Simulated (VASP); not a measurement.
# CaPb3Se4 (Cmmm) in VASP: single point with PBEsol

Aim: the single point of CaPb3Se4 with PBEsol.

All numbers are computed with VASP 6.6.1; they aren't measurements. Logs are shortened: lines on timing, memory, paths and dates and some standing lists are left out, and cuts for length are marked.

### Step 1. The cell of the first run

The structure is orthorhombic, space group Cmmm (No. 65). The conventional cell has a = 8.683 Å, b = 12.262 Å, c = 4.330 Å, α = 90.00°, β = 90.00°, γ = 90.00°. Ca (site symmetry mmm) has 6 Se at 3.01 Å within 4.0 Å. Within 4.0 Å of Pb (site symmetry 2/m) lie 6 Se at 3.07 Å. Within 4.1 Å of Pb (site symmetry mmm) lie 6 Se at 3.12 Å. Within 4.0 Å of Se (site symmetry m2m) lie 1 Ca at 3.01 Å and 5 Pb at 3.07 to 3.12 Å. Se (site symmetry 2mm) has 2 Ca at 3.01 Å and 4 Pb at 3.07 to 3.12 Å within 4.0 Å.

### Step 2. Single point, PBEsol

The input, INCAR:

```
SYSTEM = CaPb3Se4
  PREC = Accurate
  ENCUT = 500
  EDIFF = 1E-6
  ISMEAR = 0
  SIGMA = 0.1
  LREAL = Auto
  LASPH = .True.
  NELM = 120
  ALGO = Normal
  ISIF = 2
  LWAVE = .False.
  LCHARG = .True.
  GGA = PS
  LELF = .True.
  LVHAR = .True.
  NBANDS = 90
  ISYM = -1
  GGA_COMPAT = .False.
```

The input, KPOINTS:

```
explicit points
4
Reciprocal
  0.25000000   0.25000000   0.25000000 2
  0.25000000   0.25000000   0.75000000 2
  0.25000000   0.75000000   0.25000000 2
  0.25000000   0.75000000   0.75000000 2
```

The input, POSCAR:

```
CaPb3Se4
1.0
    0.0000000000      0.0000000000      8.6602564400
   -4.3413365500     -6.1310165700      4.3301282200
    4.3413365500     -6.1310165700      4.3301282200
Ca Pb Se
2 6 8
Direct
    0.0000000000      0.5000000000      0.5000000000
    0.5000000000      0.5000000000      0.5000000000
    0.0000000000      0.0000000000      0.5000000000
    0.5000000000      0.0000000000      0.5000000000
    0.5000000000      0.5000000000      0.0000000000
    0.0000000000      0.5000000000      0.0000000000
    0.0000000000      0.0000000000      0.0000000000
    0.5000000000      0.0000000000      0.0000000000
    0.2452419700      0.2547580300      0.2547580300
    0.7452419700      0.2547580300      0.2547580300
    0.7547580300      0.7452419700      0.7452419700
    0.2547580300      0.7452419700      0.7452419700
    0.2500000000      0.2591523900      0.7408476100
    0.7500000000      0.2591523900      0.7408476100
    0.2500000000      0.7408476100      0.2591523900
    0.7500000000      0.7408476100      0.2591523900
```

Potentials or basis: VASP PAW PBE potentials, release 64 (Ca_sv, Pb_d, Se).

The run is started by

```bash
cat potpaw_PBE.64/Ca_sv/POTCAR potpaw_PBE.64/Pb_d/POTCAR potpaw_PBE.64/Se/POTCAR > POTCAR
mpirun -np 1 vasp_std > vasp.out
```

OUTCAR:

```text
SYSTEM = CaPb3Se4
   PREC = Accurate
   ENCUT = 500
   EDIFF = 1E-6
   ISMEAR = 0
   LREAL = Auto
   LASPH = .True.
   NELM = 120
   ISIF = 2
   GGA = PS
   ISYM = -1

 ion  position               nearest neighbor table
   1  0.000  0.500  0.500-
   2  0.500  0.500  0.500-
   3  0.000  0.000  0.500-   9 3.07  10 3.07  11 3.07  12 3.07  14 3.07  15 3.07
   4  0.500  0.000  0.500-   9 3.07  10 3.07  11 3.07  12 3.07  13 3.07  16 3.07
   5  0.500  0.500  0.000-   9 3.07  10 3.07  11 3.07  12 3.07  14 3.07  15 3.07
   6  0.000  0.500  0.000-   9 3.07  10 3.07  11 3.07  12 3.07  13 3.07  16 3.07
   7  0.000  0.000  0.000-  13 3.12  16 3.12  15 3.12  14 3.12  10 3.12  12 3.12
   8  0.500  0.000  0.000-  14 3.12  15 3.12  13 3.12  16 3.12   9 3.12  11 3.12
   9  0.245  0.255  0.255-   3 3.07   4 3.07   5 3.07   6 3.07   8 3.12
  10  0.745  0.255  0.255-   3 3.07   4 3.07   5 3.07   6 3.07   7 3.12
  11  0.755  0.745  0.745-   3 3.07   4 3.07   5 3.07   6 3.07   8 3.12
  12  0.255  0.745  0.745-   3 3.07   4 3.07   5 3.07   6 3.07   7 3.12
  13  0.250  0.259  0.741-   4 3.07   6 3.07   7 3.12   8 3.12
  14  0.750  0.259  0.741-   3 3.07   5 3.07   8 3.12   7 3.12
  15  0.250  0.741  0.259-   3 3.07   5 3.07   8 3.12   7 3.12
  16  0.750  0.741  0.259-   4 3.07   6 3.07   7 3.12   8 3.12

IMPORTANT INFORMATION: All symmetrisations will be switched off!
NOSYMM: (Re-)initialisation of all symmetry stuff for point group C_1.

----------------------------------------------------------------------------------------

                                     Primitive cell

  volume of cell :     461.0167

  direct lattice vectors                    reciprocal lattice vectors
     0.000000000  0.000000000  8.660256440     0.000000000  0.081552544  0.115470022
    -4.341336550 -6.131016570  4.330128220    -0.115171905 -0.081552544  0.000000000
     4.341336550 -6.131016570  4.330128220     0.115171905 -0.081552544  0.000000000

  length of vectors
     8.660256440  8.671019411  8.671019411     0.141365284  0.141121880  0.141121880

  position of ions in fractional coordinates (direct lattice)
     1.000000000  0.500000000  0.500000000
     0.500000000  0.500000000  0.500000000
     1.000000000  0.000000000  0.500000000
     0.500000000  0.000000000  0.500000000
     0.500000000  0.500000000  0.000000000
     1.000000000  0.500000000  0.000000000
[... 8 lines left out ...]
     0.250000000  0.740847610  0.259152390
     0.750000000  0.740847610  0.259152390

  ion indices of the primitive-cell ions
   primitive index   ion index
                 1           1
                 2           2
                 3           3
                 4           4
                 5           5
                 6           6
[... 8 lines left out ...]
                15          15
                16          16

----------------------------------------------------------------------------------------

 KPOINTS: explicit points

Read explicit list of k-points.

 Found      4 k-points:

 Following reciprocal coordinates:
            Coordinates               Weight
  0.250000  0.250000  0.250000      0.250000
  0.250000  0.250000  0.750000      0.250000
  0.250000  0.750000  0.250000      0.250000
  0.250000  0.750000  0.750000      0.250000
   k-points           NKPTS =      4   k-points in BZ     NKDIM =      4   number of bands    NBANDS=     90
   number of dos      NEDOS =    301   number of ions     NIONS =     16
   total plane-waves  NPLWV = 262144
   dimension x,y,z NGX =    64 NGY =   64 NGZ =   64
   dimension x,y,z NGXF=   128 NGYF=  128 NGZF=  128
   ions per type =               2   6   8
   NGX,Y,Z   is equivalent  to a cutoff of  12.29, 12.27, 12.27 a.u.
   NGXF,Y,Z  is equivalent  to a cutoff of  24.57, 24.54, 24.54 a.u.
 SYSTEM =  CaPb3Se4
   PREC   = accura    normal or accurate (medium, high low for compatibility)
   ISTART =      0    job   : 0-new  1-cont  2-samecut
   ICHARG =      2    charge: 1-file 2-atom 10-const
   ISPIN  =      1    spin polarized calculation?
   LNONCOLLINEAR =      F non collinear calculations
   LSORBIT =      F    spin-orbit coupling
   LASPH  =      T    aspherical Exc in radial PAW
   ENCUT  =  500.0 eV  36.75 Ry    6.06 a.u.  15.79 15.81 15.81*2*pi/ulx,y,z
   NELM   =    120;   NELMIN=  2; NELMDL= -5     # of ELM steps
   EDIFF  = 0.1E-05   stopping-criterion for ELM
   LREAL  =      T    real-space projection
   EDIFFG = 0.1E-04   stopping-criterion for IOM
   NSW    =      0    number of steps for IOM
   IBRION =     -1    ionic relax: 0-MD 1-quasi-New 2-CG
   NFREE  =      0    steps in history (QN), initial steepest desc. (CG)
   ISIF   =      2    stress and relaxation
   ISYM   =     -1    0-nonsym 1-usesym 2-fastsym
   POTIM  = 0.5000    time-step for ionic-motion
   TEBEG  =    0.0;   TEEND  =   0.0 temperature during run
   PSTRESS=    0.0 pullay stress
   NELECT =     152.0000    total number of electrons
   NUPDOWN=      -1.0000    fix difference up-down
   EMIN   =  10.00;   EMAX   =-10.00  energy-range for DOS
   EFERMI =   0.00;   METHOD = LEGACY
   ISMEAR =     0;   SIGMA  =   0.10  broadening in eV -4-tet -1-fermi 0-gaus
   EFERMI_NEDOS =   21; number of points for ismear=-14 and -15
   IALGO  =     38    algorithm
   IMIX   =      4    mixing-type and parameters
     AMIX     =   0.40;   BMIX     =  1.00
     AMIX_MAG =   1.60;   BMIX_MAG =  1.00
  volume/ion in A,a.u.               =      28.81       194.44
  Fermi-wavevector in a.u.,A,eV,Ry     =   1.130968  2.137220 17.403069  1.279089
  Thomas-Fermi vector in A             =   2.267666
   LORBIT       =      0    0 simple, 1 ext, 2 COOP (PROOUT), +10 PAW based schemes
   GGA     = PS    functional components
   LHFCALC =     F    Hartree Fock is set to
   AEXX    =    0.0000 exact exchange contribution
   IVDW    =     0    specifies the selected vdW correction
   LEPSILON=     F    determine dielectric tensor
   LRPA    =     F    only Hartree local field effects (RPA)
 non-spin polarized calculation
 Gauss-broadening in eV      SIGMA  =   0.10
  energy-cutoff  :      500.00
  volume of cell :      461.02
 maximum number of plane-waves:     11711
 NGX is ok and might be reduce to    64
   NGX = 31   NGY = 31   NGZ = 31

 number of electron     151.9999993 magnetization

 Free energy of the ion-electron system (eV)
  ---------------------------------------------------
  ext. energy  EPLUGINS =         0.00000000
  ---------------------------------------------------
  free energy    TOTEN  =       -73.49331481 eV

  energy without entropy =      -73.49331481  energy(sigma->0) =      -73.49331481

 E-fermi :   4.0788     XC(G=0):  -9.4932

 val. band max:        3.6045185183   @ k =   0.2500   0.7500   0.2500
 cond. band min:       5.4232836666   @ k =   0.2500   0.2500   0.2500
 fundamental gap:      1.8187651483
 Fermi energy:         4.0788489885

 k-point     1 :       0.2500    0.2500    0.2500
  band No.  band energies     occupation
      1     -36.3460      2.00000
      2     -36.3450      2.00000
      3     -17.4614      2.00000
      4     -17.4555      2.00000
      5     -17.4499      2.00000
      6     -17.4479      2.00000
[... 80 lines left out ...]
     87       7.0013      0.00000
     88       7.0833      0.00000

 k-point     2 :       0.2500    0.2500    0.7500
  band No.  band energies     occupation
      1     -36.3460      2.00000
      2     -36.3450      2.00000
      3     -17.4614      2.00000
      4     -17.4556      2.00000
      5     -17.4500      2.00000
      6     -17.4479      2.00000
[... 80 lines left out ...]
     87       7.2033      0.00000
     88       7.2922      0.00000

 k-point     3 :       0.2500    0.7500    0.2500
  band No.  band energies     occupation
      1     -36.3460      2.00000
      2     -36.3450      2.00000
      3     -17.4614      2.00000
      4     -17.4556      2.00000
      5     -17.4500      2.00000
      6     -17.4479      2.00000
[... 80 lines left out ...]
     87       7.2032      0.00000
     88       7.2919      0.00000

 k-point     4 :       0.2500    0.7500    0.7500
  band No.  band energies     occupation
      1     -36.3460      2.00000
      2     -36.3450      2.00000
      3     -17.4614      2.00000
      4     -17.4556      2.00000
      5     -17.4500      2.00000
      6     -17.4479      2.00000
[... 80 lines left out ...]
     87       7.2447      0.00000
     88       7.3263      0.00000
 [bands above 88 left out]

------------------------ aborting loop because EDIFF is reached ----------------------------------------

  FORCE on cell =-STRESS in cart. coord.  units (eV):
  Direction    XX          YY          ZZ          XY          YZ          ZX
  --------------------------------------------------------------------------------------
  -------------------------------------------------------------------------------------
  Total       -5.2461412     -6.0173744     -5.8350856     -0.0000301      0.3374001     -0.0001062
  in kB      -18.2319813    -20.9122577    -20.2787472     -0.0001045      1.1725709     -0.0003691
  external PRESSURE =     -19.8076621 kB  Pullay stress =       0.0000000 kB

 VOLUME and BASIS-vectors are now :
 -----------------------------------------------------------------------------
  energy-cutoff  :      500.00
  volume of cell :      461.02
      direct lattice vectors                 reciprocal lattice vectors
     0.000000000  0.000000000  8.660256440     0.000000000  0.081552544  0.115470022
    -4.341336550 -6.131016570  4.330128220    -0.115171905 -0.081552544  0.000000000
     4.341336550 -6.131016570  4.330128220     0.115171905 -0.081552544  0.000000000

 POSITION                                       TOTAL-FORCE (eV/Angst)
 -----------------------------------------------------------------------------------
      0.00000     -6.13102      4.33013         0.000014     -0.000012     -0.000009
      0.00000     -6.13102      8.66026         0.000011     -0.000002     -0.000000
      2.17067     -3.06551      2.16506        -0.000008      0.000013     -0.000007
      2.17067     -3.06551      6.49519        -0.000008      0.000006     -0.000013
     -2.17067     -3.06551      6.49519         0.000000     -0.000006      0.000003
     -2.17067     -3.06551      2.16506         0.000003     -0.000026      0.000012
[... 8 lines left out ...]
     -2.09120     -6.13102      6.49519        -0.057388     -0.000003     -0.000005
     -2.09120     -6.13102     10.82532        -0.057388     -0.000004     -0.000001
 -----------------------------------------------------------------------------------
    total drift:                                0.000031      0.000000     -0.000022

  FREE ENERGIE OF THE ION-ELECTRON SYSTEM (eV)
  ---------------------------------------------------
  free  energy   TOTEN  =       -73.4933148092 eV

  energy  without entropy=      -73.4933148092  energy(sigma->0) =      -73.49331481
```

Run time: 2.8 min. Hardware: 1 thread of Intel Xeon 6975P-C (Granite Rapids), shared host; peak memory 0.59 GiB.

What came out:

```yaml
Free_energy: -73.4933 eV
Pressure: -2.0 GPa
Largest_force: 0.057 eV/Å
Band_gap_on_the_k_mesh: 1.82 eV
```

Forces in eV/Å, atoms in the order of the input:
```
Ca   0.000  0.000  0.000
Ca   0.000  0.000  0.000
Pb   0.000  0.000  0.000
Pb   0.000  0.000  0.000
Pb   0.000  0.000  0.000
Pb   0.000  0.000  0.000
Pb   0.000  0.000  0.000
Pb   0.000  0.000  0.000
Se   0.000  0.046  0.009
Se   0.000  0.046  0.009
Se   0.000 -0.046 -0.009
Se   0.000 -0.046 -0.009
Se   0.057  0.000  0.000
Se   0.057  0.000  0.000
Se  -0.057  0.000  0.000
Se  -0.057  0.000  0.000
```

Stress tensor (GPa, compression positive):
```
-1.82  0.00  0.00
 0.00 -2.09  0.12
 0.00  0.12 -2.03
```

Caveat: the PAW data sets were made with another functional, which shifts forces and pressure a little; spin-orbit coupling is left out, which moves the levels of the heavy elements; a shifted mesh leaves out Γ, where band edges can lie. A k mesh can miss the band edges.
